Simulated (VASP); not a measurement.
# HfCd (P4mm) in VASP: single point with PBEsol

Aim: the single point of HfCd with PBEsol.

Everything below comes from runs of VASP 6.6.1. Logs are shortened: lines on timing, memory, paths and dates and some standing lists are left out, and cuts for length are marked.

### 1 The cell of the first run

It takes space group P4mm (No. 99, tetragonal). Conventional cell: a = 3.053 Å, b = 3.053 Å, c = 18.193 Å, α = 90.00°, β = 90.00°, γ = 90.00°. Within 4.0 Å of Hf (site symmetry 4mm) lie 8 Hf at 3.05 Å and 4 Cd at 3.14 Å. Within 4.0 Å of Hf (site symmetry 4mm) lie 8 Hf at 3.05 Å and 4 Cd at 3.14 Å. Within 4.0 Å of Hf (site symmetry 4mm) lie 8 Hf at 3.05 Å and 4 Cd at 3.52 Å. Within 4.0 Å of Hf (site symmetry 4mm) lie 8 Hf at 3.05 Å and 4 Cd at 3.14 Å. Cd (site symmetry 4mm) has 8 Cd at 3.03 to 3.05 Å and 4 Hf at 3.52 Å within 4.0 Å. Within 4.0 Å of Cd (site symmetry 4mm) lie 8 Cd at 3.03 to 3.05 Å and 4 Hf at 3.14 Å. Within 4.0 Å of Cd (site symmetry 4mm) lie 8 Cd at 3.03 to 3.05 Å and 4 Hf at 3.14 Å. Cd (site symmetry 4mm) has 8 Cd at 3.03 to 3.05 Å and 4 Hf at 3.14 Å within 4.0 Å.

### 2 Single point, PBEsol (the distance across one plane changed)

File INCAR:

```
  PREC = Accurate
  ENCUT = 520
  EDIFF = 1E-6
  ISMEAR = 0
  SIGMA = 0.15
  LREAL = F
  LASPH = T
  NELM = 80
  ALGO = Fast
  ISIF = 2
  LWAVE = F
  LCHARG = T
  GGA = PS
  LELF = T
  LVHAR = T
  NBANDS = 54
```

File KPOINTS:

```
Automatic mesh
0
Gamma
  15 15 3
```

File POSCAR:

```
HfCd
1.0
   -3.0529958033      0.0000000000      0.0000000000
    0.0000000000     -3.0529958033      0.0000000000
    0.0000000000      0.0000000000     18.1926170626
Hf Cd
4 4
Direct
    0.0000000000      0.5000000000      0.3049137701
    0.0000000000      0.5000000000      0.7911719319
    0.5000000000      1.0000000000      0.9098563697
    0.5000000000      1.0000000000      0.4235982079
    1.0000000000      0.5000000000      0.0626372610
    1.0000000000      0.5000000000      0.5488954228
    0.5000000000      1.0000000000      0.1796165552
    0.5000000000      1.0000000000      0.6658747170
```

Potentials or basis: VASP PAW PBE potentials, release 64 (Hf_pv, Cd).

Run with:

```console
cat potpaw_PBE.64/Hf_pv/POTCAR potpaw_PBE.64/Cd/POTCAR > POTCAR
mpirun -np 1 vasp_std > vasp.out
```

OUTCAR:

```text
PREC = Accurate
   ENCUT = 520
   EDIFF = 1E-6
   ISMEAR = 0
   LREAL = F
   LASPH = T
   NELM = 80
   ISIF = 2
   GGA = PS

 ion  position               nearest neighbor table
   1  0.000  0.500  0.305-   4 3.05   4 3.05   4 3.05   4 3.05   7 3.14   7 3.14   7 3.14   7 3.14

   2  0.000  0.500  0.791-   3 3.05   3 3.05   3 3.05   3 3.05   8 3.14   8 3.14   8 3.14   8 3.14

   3  0.500  0.000  0.910-   2 3.05   2 3.05   2 3.05   2 3.05   5 3.52   5 3.52   5 3.52   5 3.52

   4  0.500  0.000  0.424-   1 3.05   1 3.05   1 3.05   1 3.05   6 3.14   6 3.14   6 3.14   6 3.14

   5  0.000  0.500  0.063-   7 3.03   7 3.03   7 3.03   7 3.03   3 3.52   3 3.52   3 3.52   3 3.52

   6  0.000  0.500  0.549-   8 3.03   8 3.03   8 3.03   8 3.03   4 3.14   4 3.14   4 3.14   4 3.14

   7  0.500  0.000  0.180-   5 3.03   5 3.03   5 3.03   5 3.03   1 3.14   1 3.14   1 3.14   1 3.14

   8  0.500  0.000  0.666-   6 3.03   6 3.03   6 3.03   6 3.03   2 3.14   2 3.14   2 3.14   2 3.14

  LATTYP: Found a simple tetragonal cell.
 ALAT       =     3.0529958033
 C/A-ratio  =     5.9589394270

  Lattice vectors:

 A1 = (  -3.0529958033,   0.0000000000,   0.0000000000)
 A2 = (   0.0000000000,  -3.0529958033,   0.0000000000)
 A3 = (   0.0000000000,   0.0000000000,  18.1926170626)

Analysis of symmetry for initial positions (statically):
=====================================================================
 Subroutine PRICEL returns:
 Original cell was already a primitive cell.

 Routine SETGRP: Setting up the symmetry group for a
 simple tetragonal supercell.

 Subroutine GETGRP returns: Found  8 space group operations
 (whereof  4 operations were pure point group operations)
 out of a pool of 16 trial point group operations.

The static configuration has the point symmetry C_2v.
 The point group associated with its full space group is C_4v.

Analysis of symmetry for dynamics (positions and initial velocities):
=====================================================================
 Subroutine PRICEL returns:
 Original cell was already a primitive cell.

 Routine SETGRP: Setting up the symmetry group for a
 simple tetragonal supercell.

 Subroutine GETGRP returns: Found  8 space group operations
 (whereof  4 operations were pure point group operations)
 out of a pool of 16 trial point group operations.

The dynamic configuration has the point symmetry C_2v.
 The point group associated with its full space group is C_4v.

 Subroutine INISYM returns: Found  8 space group operations
 (whereof  4 operations are pure point group operations),
 and found     1 'primitive' translations

----------------------------------------------------------------------------------------

                                     Primitive cell

  volume of cell :     169.5694

  direct lattice vectors                    reciprocal lattice vectors
    -3.052995803  0.000000000  0.000000000    -0.327547126  0.000000000  0.000000000
     0.000000000 -3.052995803  0.000000000     0.000000000 -0.327547126  0.000000000
     0.000000000  0.000000000 18.192617063     0.000000000  0.000000000  0.054967353

  length of vectors
     3.052995803  3.052995803 18.192617063     0.327547126  0.327547126  0.054967353

  position of ions in fractional coordinates (direct lattice)
     0.000000000  0.500000000  0.304913770
     0.000000000  0.500000000  0.791171932
     0.500000000  0.000000000  0.909856370
     0.500000000  0.000000000  0.423598208
     0.000000000  0.500000000  0.062637261
     0.000000000  0.500000000  0.548895423
     0.500000000  0.000000000  0.179616555
     0.500000000  0.000000000  0.665874717

  ion indices of the primitive-cell ions
   primitive index   ion index
                 1           1
                 2           2
                 3           3
                 4           4
                 5           5
                 6           6
                 7           7
                 8           8

----------------------------------------------------------------------------------------

 KPOINTS: Automatic mesh

Automatic generation of k-mesh.
 Grid dimensions read from file:
 generate k-points for:   15   15    3

 Generating k-lattice:

  Cartesian coordinates                     Fractional coordinates (reciprocal lattice)
    -0.021836475  0.000000000  0.000000000     0.066666667  0.000000000  0.000000000
     0.000000000 -0.021836475  0.000000000     0.000000000  0.066666667  0.000000000
     0.000000000  0.000000000  0.018322451     0.000000000  0.000000000  0.333333333

  Length of vectors
     0.021836475  0.021836475  0.018322451

  Shift w.r.t. Gamma in fractional coordinates (k-lattice)
     0.000000000  0.000000000  0.000000000

 Subroutine IBZKPT returns following result:
 ===========================================

 Found     72 irreducible k-points:

 Following reciprocal coordinates:
            Coordinates               Weight
  0.000000  0.000000  0.000000      1.000000
  0.066667  0.000000  0.000000      4.000000
  0.133333  0.000000  0.000000      4.000000
  0.200000  0.000000  0.000000      4.000000
  0.266667  0.000000  0.000000      4.000000
  0.333333  0.000000  0.000000      4.000000
[... 16 lines left out ...]
  0.266667  0.200000  0.000000      8.000000
  0.333333  0.200000  0.000000      8.000000
 [... further k-points ...]
   k-points           NKPTS =     72   k-points in BZ     NKDIM =     72   number of bands    NBANDS=     54
   number of dos      NEDOS =    301   number of ions     NIONS =      8
   total plane-waves  NPLWV =  80640
   dimension x,y,z NGX =    24 NGY =   24 NGZ =  140
   dimension x,y,z NGXF=    48 NGYF=   48 NGZF=  280
   ions per type =               4   4
   NGX,Y,Z   is equivalent  to a cutoff of  13.07, 13.07, 12.79 a.u.
   NGXF,Y,Z  is equivalent  to a cutoff of  26.14, 26.14, 25.59 a.u.
 SYSTEM =  unknown system
   PREC   = accura    normal or accurate (medium, high low for compatibility)
   ISTART =      0    job   : 0-new  1-cont  2-samecut
   ICHARG =      2    charge: 1-file 2-atom 10-const
   ISPIN  =      1    spin polarized calculation?
   LNONCOLLINEAR =      F non collinear calculations
   LSORBIT =      F    spin-orbit coupling
   LASPH  =      T    aspherical Exc in radial PAW
   ENCUT  =  520.0 eV  38.22 Ry    6.18 a.u.   5.68  5.68 33.83*2*pi/ulx,y,z
   NELM   =     80;   NELMIN=  2; NELMDL= -5     # of ELM steps
   EDIFF  = 0.1E-05   stopping-criterion for ELM
   LREAL  =      F    real-space projection
   EDIFFG = 0.1E-04   stopping-criterion for IOM
   NSW    =      0    number of steps for IOM
   IBRION =     -1    ionic relax: 0-MD 1-quasi-New 2-CG
   NFREE  =      0    steps in history (QN), initial steepest desc. (CG)
   ISIF   =      2    stress and relaxation
   ISYM   =      2    0-nonsym 1-usesym 2-fastsym
   POTIM  = 0.5000    time-step for ionic-motion
   TEBEG  =    0.0;   TEEND  =   0.0 temperature during run
   PSTRESS=    0.0 pullay stress
   NELECT =      88.0000    total number of electrons
   NUPDOWN=      -1.0000    fix difference up-down
   EMIN   =  10.00;   EMAX   =-10.00  energy-range for DOS
   EFERMI =   0.00;   METHOD = LEGACY
   ISMEAR =     0;   SIGMA  =   0.15  broadening in eV -4-tet -1-fermi 0-gaus
   EFERMI_NEDOS =   21; number of points for ismear=-14 and -15
   IALGO  =     68    algorithm
   IMIX   =      4    mixing-type and parameters
     AMIX     =   0.40;   BMIX     =  1.00
     AMIX_MAG =   1.60;   BMIX_MAG =  1.00
  volume/ion in A,a.u.               =      21.20       143.04
  Fermi-wavevector in a.u.,A,eV,Ry     =   1.315588  2.486101 23.548575  1.730771
  Thomas-Fermi vector in A             =   2.445760
   LORBIT       =      0    0 simple, 1 ext, 2 COOP (PROOUT), +10 PAW based schemes
   GGA     = PS    functional components
   LHFCALC =     F    Hartree Fock is set to
   AEXX    =    0.0000 exact exchange contribution
   IVDW    =     0    specifies the selected vdW correction
   LEPSILON=     F    determine dielectric tensor
   LRPA    =     F    only Hartree local field effects (RPA)
 non-spin polarized calculation
 RMM-DIIS sequential band-by-band and
 Gauss-broadening in eV      SIGMA  =   0.15
  energy-cutoff  :      520.00
  volume of cell :      169.57
 maximum number of plane-waves:      4607
 NGX is ok and might be reduce to    24
   NGX = 11   NGY = 11   NGZ = 67

 number of electron      87.9999979 magnetization

 Free energy of the ion-electron system (eV)
  ---------------------------------------------------
  ext. energy  EPLUGINS =         0.00000000
  ---------------------------------------------------
  free energy    TOTEN  =       -47.47528391 eV

  energy without entropy =      -47.41541410  energy(sigma->0) =      -47.44534900

 E-fermi :   3.8935     XC(G=0): -11.4845

 val. band max:        3.8919366755   @ k =   0.4000   0.4000   0.3333
 cond. band min:       3.8935467052   @ k =   0.2000   0.2000   0.0000
 fundamental gap:      0.0016100297
 Fermi energy:         3.8934956240

 k-point     1 :       0.0000    0.0000    0.0000
  band No.  band energies     occupation
      1     -26.9440      2.00000
      2     -26.8563      2.00000
      3     -26.4721      2.00000
      4     -26.4721      2.00000
      5     -26.4073      2.00000
      6     -26.3734      2.00000
[... 46 lines left out ...]
     53       8.7598      0.00000
     54       8.8375      0.00000

 k-point     2 :       0.0667    0.0000    0.0000
  band No.  band energies     occupation
      1     -26.9393      2.00000
      2     -26.8514      2.00000
      3     -26.5185      2.00000
      4     -26.4680      2.00000
      5     -26.4264      2.00000
      6     -26.3888      2.00000
[... 46 lines left out ...]
     53       8.3012      0.00000
     54       8.3982      0.00000
[... 1195 lines left out ...]
     53       6.4365      0.00000
     54       6.8249      0.00000

 k-point    24 :       0.3333    0.2000    0.0000
  band No.  band energies     occupation
      1     -26.9430      2.00000
      2     -26.8923      2.00000
      3     -26.8430      2.00000
      4     -26.8225      2.00000
      5     -26.6325      2.00000
      6     -26.5527      2.00000
[... 46 lines left out ...]
     53       6.6412      0.00000
     54       6.8619      0.00000

 [... further k-points ...]
[... 5 lines left out ...]
  --------------------------------------------------------------------------------------
  -------------------------------------------------------------------------------------
  Total       -1.3301377     -1.3301377     -2.4256324      0.0000000      0.0000000      0.0000000
  in kB      -12.5678093    -12.5678093    -22.9185938      0.0000000      0.0000000      0.0000000
  external PRESSURE =     -16.0180708 kB  Pullay stress =       0.0000000 kB

 VOLUME and BASIS-vectors are now :
 -----------------------------------------------------------------------------
  energy-cutoff  :      520.00
  volume of cell :      169.57
      direct lattice vectors                 reciprocal lattice vectors
    -3.052995803  0.000000000  0.000000000    -0.327547126  0.000000000  0.000000000
     0.000000000 -3.052995803  0.000000000     0.000000000 -0.327547126  0.000000000
     0.000000000  0.000000000 18.192617063     0.000000000  0.000000000  0.054967353

 POSITION                                       TOTAL-FORCE (eV/Angst)
 -----------------------------------------------------------------------------------
      0.00000     -1.52650      5.54718         0.000000      0.000000      0.136190
      0.00000     -1.52650     14.39349         0.000000      0.000000      0.270875
     -1.52650      0.00000     16.55267         0.000000      0.000000      0.515768
     -1.52650      0.00000      7.70636         0.000000      0.000000     -0.019590
      0.00000     -1.52650      1.13954         0.000000      0.000000     -0.892495
      0.00000     -1.52650      9.98584         0.000000      0.000000     -0.047732
     -1.52650      0.00000      3.26770         0.000000      0.000000      0.021002
     -1.52650      0.00000     12.11400         0.000000      0.000000      0.015983
 -----------------------------------------------------------------------------------
    total drift:                               -0.000000     -0.000000      0.000794

  FREE ENERGIE OF THE ION-ELECTRON SYSTEM (eV)
  ---------------------------------------------------
  free  energy   TOTEN  =       -47.4752839060 eV

  energy  without entropy=      -47.4154141007  energy(sigma->0) =      -47.44534900
```

Run time: 13 min. Hardware: 1 thread of Intel Xeon Platinum 8259CL at 2.50GHz (Skylake/Cascade Lake), shared host; peak memory 0.62 GiB.

What came out:

| Quantity | Value |
| --- | --- |
| Free energy | -47.4753 eV |
| Pressure | -1.6 GPa |
| Largest force | 0.892 eV/Å |
| Band gap on the k mesh | zero (bands 44 and 45 overlap by 0.96 eV) |

Forces on the atoms (eV/Å):
```
Hf   0.000  0.000  0.136
Hf   0.000  0.000  0.271
Hf   0.000  0.000  0.516
Hf   0.000  0.000 -0.020
Cd   0.000  0.000 -0.892
Cd   0.000  0.000 -0.048
Cd   0.000  0.000  0.021
Cd   0.000  0.000  0.016
```

Levels at points of the mesh, in eV from the Fermi level:
```
           k point  band 42  band 43  band 44  band 45  band 46  band 47
(0.00, 0.00, 0.00)    -1.86    -0.59    -0.02    -0.01     0.30     2.27
```

Caveat: the cell differs from its parent crystal (the distance across one plane changed); the PAW data sets were made with another functional, which shifts forces and pressure a little; spin-orbit coupling is left out, which moves the levels of the heavy elements.
